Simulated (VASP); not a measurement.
# LuGa5Co (P4/mmm) in VASP: relaxation of cell and atoms with PBEsol

Aim: the relaxation of cell and atoms of LuGa5Co with PBEsol.

Everything below comes from runs of VASP 6.6.1. Logs are shortened: lines on timing, memory, paths and dates and some standing lists are left out, and cuts for length are marked.

## (1) The cell of the first run

The structure is tetragonal, space group P4/mmm (No. 123). Conventional cell: a = 4.192 Å, b = 4.192 Å, c = 6.750 Å, α = 90.00°, β = 90.00°, γ = 90.00°. Within 3.9 Å of Lu (site symmetry 4/mmm) lie 12 Ga at 2.95 to 2.96 Å and 2 Co at 3.38 Å. Ga (site symmetry 2mm) has 2 Co at 2.46 Å and 7 Ga at 2.59 to 2.96 Å and 2 Lu at 2.95 Å within 3.3 Å. Within 3.9 Å of Ga (site symmetry 4/mmm) lie 8 Ga at 2.95 Å and 4 Lu at 2.96 Å. Co (site symmetry 4/mmm) has 8 Ga at 2.46 Å and 2 Lu at 3.38 Å within 3.4 Å.

## (2) Relaxation of cell and atoms, PBEsol

Contents of INCAR:

```
SYSTEM = LuGa5Co
  PREC = Accurate
  ENCUT = 600
  EDIFF = 1E-7
  ISMEAR = 0
  SIGMA = 0.1
  LREAL = .False.
  LASPH = .True.
  NELM = 120
  ALGO = Normal
  ISIF = 3
  LWAVE = .False.
  LCHARG = .False.
  GGA = PS
  IBRION = 2
  NSW = 70
  EDIFFG = -0.005
  GGA_COMPAT = .False.
  NELMIN = 4
```

Contents of KPOINTS:

```
Automatic mesh
0
Gamma
  8 8 6
  0 0 0
```

Contents of POSCAR:

```
LuGa5Co
1.0
    4.1920793269      0.0000000000      0.0000000000
    0.0000000000      4.1920793269      0.0000000000
    0.0000000000      0.0000000000      6.7501424182
Lu Ga Co
1 5 1
Direct
    0.0000000000      0.0000000000      0.0000000000
    0.0000000000      0.5000000000      0.3080359577
    0.0000000000      0.5000000000      0.6919640423
    0.5000000000      0.0000000000      0.3080359577
    0.5000000000      0.0000000000      0.6919640423
    0.5000000000      0.5000000000      0.0000000000
    0.0000000000      0.0000000000      0.5000000000
```

Potentials or basis: VASP PAW PBE potentials, release 64 (Lu, Ga_d, Co).

The run is started by

```sh
cat potpaw_PBE.64/Lu/POTCAR potpaw_PBE.64/Ga_d/POTCAR potpaw_PBE.64/Co/POTCAR > POTCAR
mpirun -np 1 vasp_std > vasp.out
```

OUTCAR:

```text
SYSTEM = LuGa5Co
   PREC = Accurate
   ENCUT = 600
   EDIFF = 1E-7
   ISMEAR = 0
   LREAL = .False.
   LASPH = .True.
   NELM = 120
   ISIF = 3
   GGA = PS
   IBRION = 2
   NSW = 70
   EDIFFG = -0.005
   NELMIN = 4

 ion  position               nearest neighbor table
   1  0.000  0.000  0.000-   2 2.95   3 2.95   4 2.95   5 2.95   2 2.95   3 2.95   4 2.95   5 2.95
                             6 2.96   6 2.96   6 2.96   6 2.96   7 3.38   7 3.38
   2  0.000  0.500  0.308-   7 2.46   7 2.46   3 2.59   1 2.95   1 2.95
   3  0.000  0.500  0.692-   7 2.46   7 2.46   2 2.59   1 2.95   1 2.95
   4  0.500  0.000  0.308-   7 2.46   7 2.46   5 2.59   1 2.95   1 2.95
   5  0.500  0.000  0.692-   7 2.46   7 2.46   4 2.59   1 2.95   1 2.95
   6  0.500  0.500  0.000-   1 2.96   1 2.96   1 2.96   1 2.96
   7  0.000  0.000  0.500-   2 2.46   3 2.46   4 2.46   5 2.46   2 2.46   3 2.46   4 2.46   5 2.46
                             1 3.38   1 3.38

  LATTYP: Found a simple tetragonal cell.
 ALAT       =     4.1920793269
 C/A-ratio  =     1.6102134268

  Lattice vectors:

 A1 = (   4.1920793269,   0.0000000000,   0.0000000000)
 A2 = (   0.0000000000,   4.1920793269,   0.0000000000)
 A3 = (   0.0000000000,   0.0000000000,   6.7501424182)

Analysis of symmetry for initial positions (statically):
=====================================================================
 Subroutine PRICEL returns:
 Original cell was already a primitive cell.

 Routine SETGRP: Setting up the symmetry group for a
 simple tetragonal supercell.

 Subroutine GETGRP returns: Found 16 space group operations
 (whereof 16 operations were pure point group operations)
 out of a pool of 16 trial point group operations.

The static configuration has the point symmetry D_4h.

Analysis of symmetry for dynamics (positions and initial velocities):
=====================================================================
 Subroutine PRICEL returns:
 Original cell was already a primitive cell.

 Routine SETGRP: Setting up the symmetry group for a
 simple tetragonal supercell.

 Subroutine GETGRP returns: Found 16 space group operations
 (whereof 16 operations were pure point group operations)
 out of a pool of 16 trial point group operations.

The dynamic configuration has the point symmetry D_4h.

 Subroutine INISYM returns: Found 16 space group operations
 (whereof 16 operations are pure point group operations),
 and found     1 'primitive' translations

----------------------------------------------------------------------------------------

                                     Primitive cell

  volume of cell :     118.6238

  direct lattice vectors                    reciprocal lattice vectors
     4.192079327  0.000000000  0.000000000     0.238545104  0.000000000  0.000000000
     0.000000000  4.192079327  0.000000000     0.000000000  0.238545104  0.000000000
     0.000000000  0.000000000  6.750142418     0.000000000  0.000000000  0.148145022

  length of vectors
     4.192079327  4.192079327  6.750142418     0.238545104  0.238545104  0.148145022

  position of ions in fractional coordinates (direct lattice)
     0.000000000  0.000000000  0.000000000
     0.000000000  0.500000000  0.308035958
     0.000000000  0.500000000  0.691964042
     0.500000000  0.000000000  0.308035958
     0.500000000  0.000000000  0.691964042
     0.500000000  0.500000000  0.000000000
     0.000000000  0.000000000  0.500000000

  ion indices of the primitive-cell ions
   primitive index   ion index
                 1           1
                 2           2
                 3           3
                 4           4
                 5           5
                 6           6
                 7           7

----------------------------------------------------------------------------------------

 KPOINTS: Automatic mesh

Automatic generation of k-mesh.
 Grid dimensions read from file:
 generate k-points for:    8    8    6

 Generating k-lattice:

  Cartesian coordinates                     Fractional coordinates (reciprocal lattice)
     0.029818138  0.000000000  0.000000000     0.125000000  0.000000000  0.000000000
     0.000000000  0.029818138  0.000000000     0.000000000  0.125000000  0.000000000
     0.000000000  0.000000000  0.024690837     0.000000000  0.000000000  0.166666667

  Length of vectors
     0.029818138  0.029818138  0.024690837

  Shift w.r.t. Gamma in fractional coordinates (k-lattice)
     0.000000000  0.000000000  0.000000000

 Subroutine IBZKPT returns following result:
 ===========================================

 Found     60 irreducible k-points:

 Following reciprocal coordinates:
            Coordinates               Weight
  0.000000  0.000000  0.000000      1.000000
  0.125000  0.000000  0.000000      4.000000
  0.250000  0.000000  0.000000      4.000000
  0.375000  0.000000  0.000000      4.000000
  0.500000  0.000000  0.000000      2.000000
  0.125000  0.125000  0.000000      4.000000
[... 16 lines left out ...]
  0.375000  0.125000  0.166667     16.000000
  0.500000  0.125000  0.166667      8.000000
 [... further k-points ...]
   k-points           NKPTS =     60   k-points in BZ     NKDIM =     60   number of bands    NBANDS=     59
   number of dos      NEDOS =    301   number of ions     NIONS =      7
   total plane-waves  NPLWV =  69984
   dimension x,y,z NGX =    36 NGY =   36 NGZ =   54
   dimension x,y,z NGXF=    72 NGYF=   72 NGZF=  108
   ions per type =               1   5   1
   NGX,Y,Z   is equivalent  to a cutoff of  14.28, 14.28, 13.30 a.u.
   NGXF,Y,Z  is equivalent  to a cutoff of  28.55, 28.55, 26.60 a.u.
 SYSTEM =  LuGa5Co
   PREC   = accura    normal or accurate (medium, high low for compatibility)
   ISTART =      0    job   : 0-new  1-cont  2-samecut
   ICHARG =      2    charge: 1-file 2-atom 10-const
   ISPIN  =      1    spin polarized calculation?
   LNONCOLLINEAR =      F non collinear calculations
   LSORBIT =      F    spin-orbit coupling
   LASPH  =      T    aspherical Exc in radial PAW
   ENCUT  =  600.0 eV  44.10 Ry    6.64 a.u.   8.37  8.37 13.48*2*pi/ulx,y,z
   NELM   =    120;   NELMIN=  4; NELMDL= -5     # of ELM steps
   EDIFF  = 0.1E-06   stopping-criterion for ELM
   LREAL  =      F    real-space projection
   EDIFFG = -.5E-02   stopping-criterion for IOM
   NSW    =     70    number of steps for IOM
   IBRION =      2    ionic relax: 0-MD 1-quasi-New 2-CG
   NFREE  =      1    steps in history (QN), initial steepest desc. (CG)
   ISIF   =      3    stress and relaxation
   ISYM   =      2    0-nonsym 1-usesym 2-fastsym
   POTIM  = 0.5000    time-step for ionic-motion
   TEBEG  =    0.0;   TEEND  =   0.0 temperature during run
   PSTRESS=    0.0 pullay stress
   NELECT =      99.0000    total number of electrons
   NUPDOWN=      -1.0000    fix difference up-down
   EMIN   =  10.00;   EMAX   =-10.00  energy-range for DOS
   EFERMI =   0.00;   METHOD = LEGACY
   ISMEAR =     0;   SIGMA  =   0.10  broadening in eV -4-tet -1-fermi 0-gaus
   EFERMI_NEDOS =   21; number of points for ismear=-14 and -15
   IALGO  =     38    algorithm
   IMIX   =      4    mixing-type and parameters
     AMIX     =   0.40;   BMIX     =  1.00
     AMIX_MAG =   1.60;   BMIX_MAG =  1.00
  volume/ion in A,a.u.               =      16.95       114.36
  Fermi-wavevector in a.u.,A,eV,Ry     =   1.541331  2.912693 32.323379  2.375701
  Thomas-Fermi vector in A             =   2.647292
   LORBIT       =      0    0 simple, 1 ext, 2 COOP (PROOUT), +10 PAW based schemes
   GGA     = PS    functional components
   LHFCALC =     F    Hartree Fock is set to
   AEXX    =    0.0000 exact exchange contribution
   IVDW    =     0    specifies the selected vdW correction
   LEPSILON=     F    determine dielectric tensor
   LRPA    =     F    only Hartree local field effects (RPA)
 conjugate gradient relaxation of ions
 non-spin polarized calculation
 Gauss-broadening in eV      SIGMA  =   0.10
  energy-cutoff  :      600.00
  volume of cell :      118.62
 maximum number of plane-waves:      3986
 NGX is ok and might be reduce to    36
   NGX = 17   NGY = 17   NGZ = 27

--------------------------------------- Ionic step        1  -------------------------------------------

 number of electron      98.9999964 magnetization

 Free energy of the ion-electron system (eV)
  ---------------------------------------------------
  ext. energy  EPLUGINS =         0.00000000
  ---------------------------------------------------
  free energy    TOTEN  =       -32.77538252 eV

  energy without entropy =      -32.76508558  energy(sigma->0) =      -32.77023405

------------------------ aborting loop because EDIFF is reached ----------------------------------------

  FORCE on cell =-STRESS in cart. coord.  units (eV):
  Direction    XX          YY          ZZ          XY          YZ          ZX
  --------------------------------------------------------------------------------------
  -------------------------------------------------------------------------------------
  Total       -3.3440745     -3.3440745     -3.4957396      0.0000000      0.0000000      0.0000000
  in kB      -45.1663093    -45.1663093    -47.2147548      0.0000000      0.0000000      0.0000000
  external PRESSURE =     -45.8491245 kB  Pullay stress =       0.0000000 kB
[... 190 lines left out ...]
  energy  without entropy=      -32.8525767760  energy(sigma->0) =      -32.85684526

--------------------------------------- Ionic step        6  -------------------------------------------

 number of electron      99.0000000 magnetization

 Free energy of the ion-electron system (eV)
  ---------------------------------------------------
  ext. energy  EPLUGINS =         0.00000000
  ---------------------------------------------------
  free energy    TOTEN  =       -32.86111434 eV

  energy without entropy =      -32.85257849  energy(sigma->0) =      -32.85684641

 E-fermi :   6.5027     XC(G=0): -12.1325

 val. band max:        6.4744533208   @ k =   0.3750   0.2500   0.3333
 cond. band min:       6.5202626221   @ k =   0.1250   0.0000   0.3333
 fundamental gap:      0.0458093013
 Fermi energy:         6.5026588889

 k-point     1 :       0.0000    0.0000    0.0000
  band No.  band energies     occupation
      1     -49.4221      2.00000
      2     -20.1803      2.00000
      3     -20.1581      2.00000
      4     -20.1581      2.00000
      5      -8.6605      2.00000
      6      -8.5914      2.00000
[... 1477 lines left out ...]
     58      10.8515      0.00000
     59      11.5294      0.00000

 [... further k-points ...]

------------------------ aborting loop because EDIFF is reached ----------------------------------------

  FORCE on cell =-STRESS in cart. coord.  units (eV):
  Direction    XX          YY          ZZ          XY          YZ          ZX
  --------------------------------------------------------------------------------------
  -------------------------------------------------------------------------------------
  Total        0.0331728      0.0331728      0.0003787      0.0000000     -0.0000000     -0.0000000
  in kB        0.4708255      0.4708255      0.0053749      0.0000000     -0.0000000     -0.0000000
  external PRESSURE =       0.3156753 kB  Pullay stress =       0.0000000 kB
[... 22 lines left out ...]
  FREE ENERGIE OF THE ION-ELECTRON SYSTEM (eV)
  ---------------------------------------------------
  free  energy   TOTEN  =       -32.8611143368 eV

  energy  without entropy=      -32.8525784903  energy(sigma->0) =      -32.85684641

 reached required accuracy - stopping structural energy minimisation
```

Wall time 83 min (1 thread of Oxide Virtual Turin-like, shared host); peak memory 0.57 GiB.

Results:

| Property | Result |
| --- | --- |
| Free energy | -32.8611 eV |
| Relaxed volume | 16.13 Å³/atom |
| Relaxed cell | a = 4.120 Å, b = 4.120 Å, c = 6.650 Å, α = 90.00°, β = 90.00°, γ = 90.00° |
| Space group after relaxing (to 0.1 Å) | P4/mmm (No. 123) |
| Energy gained by relaxing | 12.2 meV/atom |
| Ionic steps | 6 |
| Pressure after relaxing | 0.0 GPa |
| Largest force after relaxing | 0.004 eV/Å |
| Band gap on the k mesh | zero (an odd number of electrons rules out a gap without spin polarisation) |

Forces on the atoms (eV/Å):
```
Lu   0.000  0.000  0.000
Ga   0.000  0.000 -0.004
Ga   0.000  0.000  0.004
Ga   0.000  0.000 -0.004
Ga   0.000  0.000  0.004
Ga   0.000  0.000  0.000
Co   0.000  0.000  0.000
```

The path:
| step | energy change (eV) | largest force (eV/Å) | pressure (GPa) | volume (Å³) |
| --- | --- | --- | --- | --- |
| 1 | 0.0000 | 0.0850 | -4.58 | 118.62 |
| 2 | -0.0646 | 0.1737 | 2.52 | 110.49 |
| 3 | -0.0846 | 0.0810 | -0.03 | 113.03 |
| 4 | -0.0857 | 0.0236 | 0.02 | 112.92 |
| 5 | -0.0857 | 0.0056 | 0.01 | 112.89 |
| 6 | -0.0857 | 0.0039 | 0.03 | 112.88 |

Final structure:
```
Lu Ga Co
1.0
     4.12022    0.00000    0.00000
     0.00000    4.12022    0.00000
     0.00000    0.00000    6.64956
Lu Ga Co
1 5 1
Direct
  0.00000 0.00000 0.00000
  0.00000 0.50000 0.30771
  0.00000 0.50000 0.69229
  0.50000 0.00000 0.30771
  0.50000 0.00000 0.69229
  0.50000 0.50000 0.00000
  0.00000 0.00000 0.50000
```

Levels at points of the mesh, in eV from the Fermi level:
```
           k point  band 46  band 47  band 48  band 49  band 50  band 51  band 52  band 53
(0.00, 0.00, 0.00)    -2.04    -1.41    -0.36     0.67     0.67     1.26     1.65     1.73
(0.50, 0.00, 0.00)    -1.48    -1.37    -1.00     0.24     1.14     1.46     1.87     2.48
(0.50, 0.50, 0.00)    -2.66    -2.48    -1.72    -1.37    -0.96    -0.96     0.20     2.17
(0.00, 0.00, 0.50)    -2.29    -1.40    -0.98     0.16     0.16     0.38     2.39     2.76
(0.50, 0.00, 0.50)    -1.89    -1.53    -1.37    -0.70     0.33     0.48     1.42     2.19
(0.50, 0.50, 0.50)    -1.61    -1.61    -1.31    -1.18    -1.18    -0.97     0.85     2.65
```

Caveat: the PAW data sets were made with another functional, which shifts forces and pressure a little; spin-orbit coupling is left out, which moves the levels of the heavy elements; the run has no spin polarisation. Spin polarisation is off, so any magnetic state and its effect on volume and gap are missing.

The gap in the log of VASP goes by the Fermi energy; the results here count the filled bands.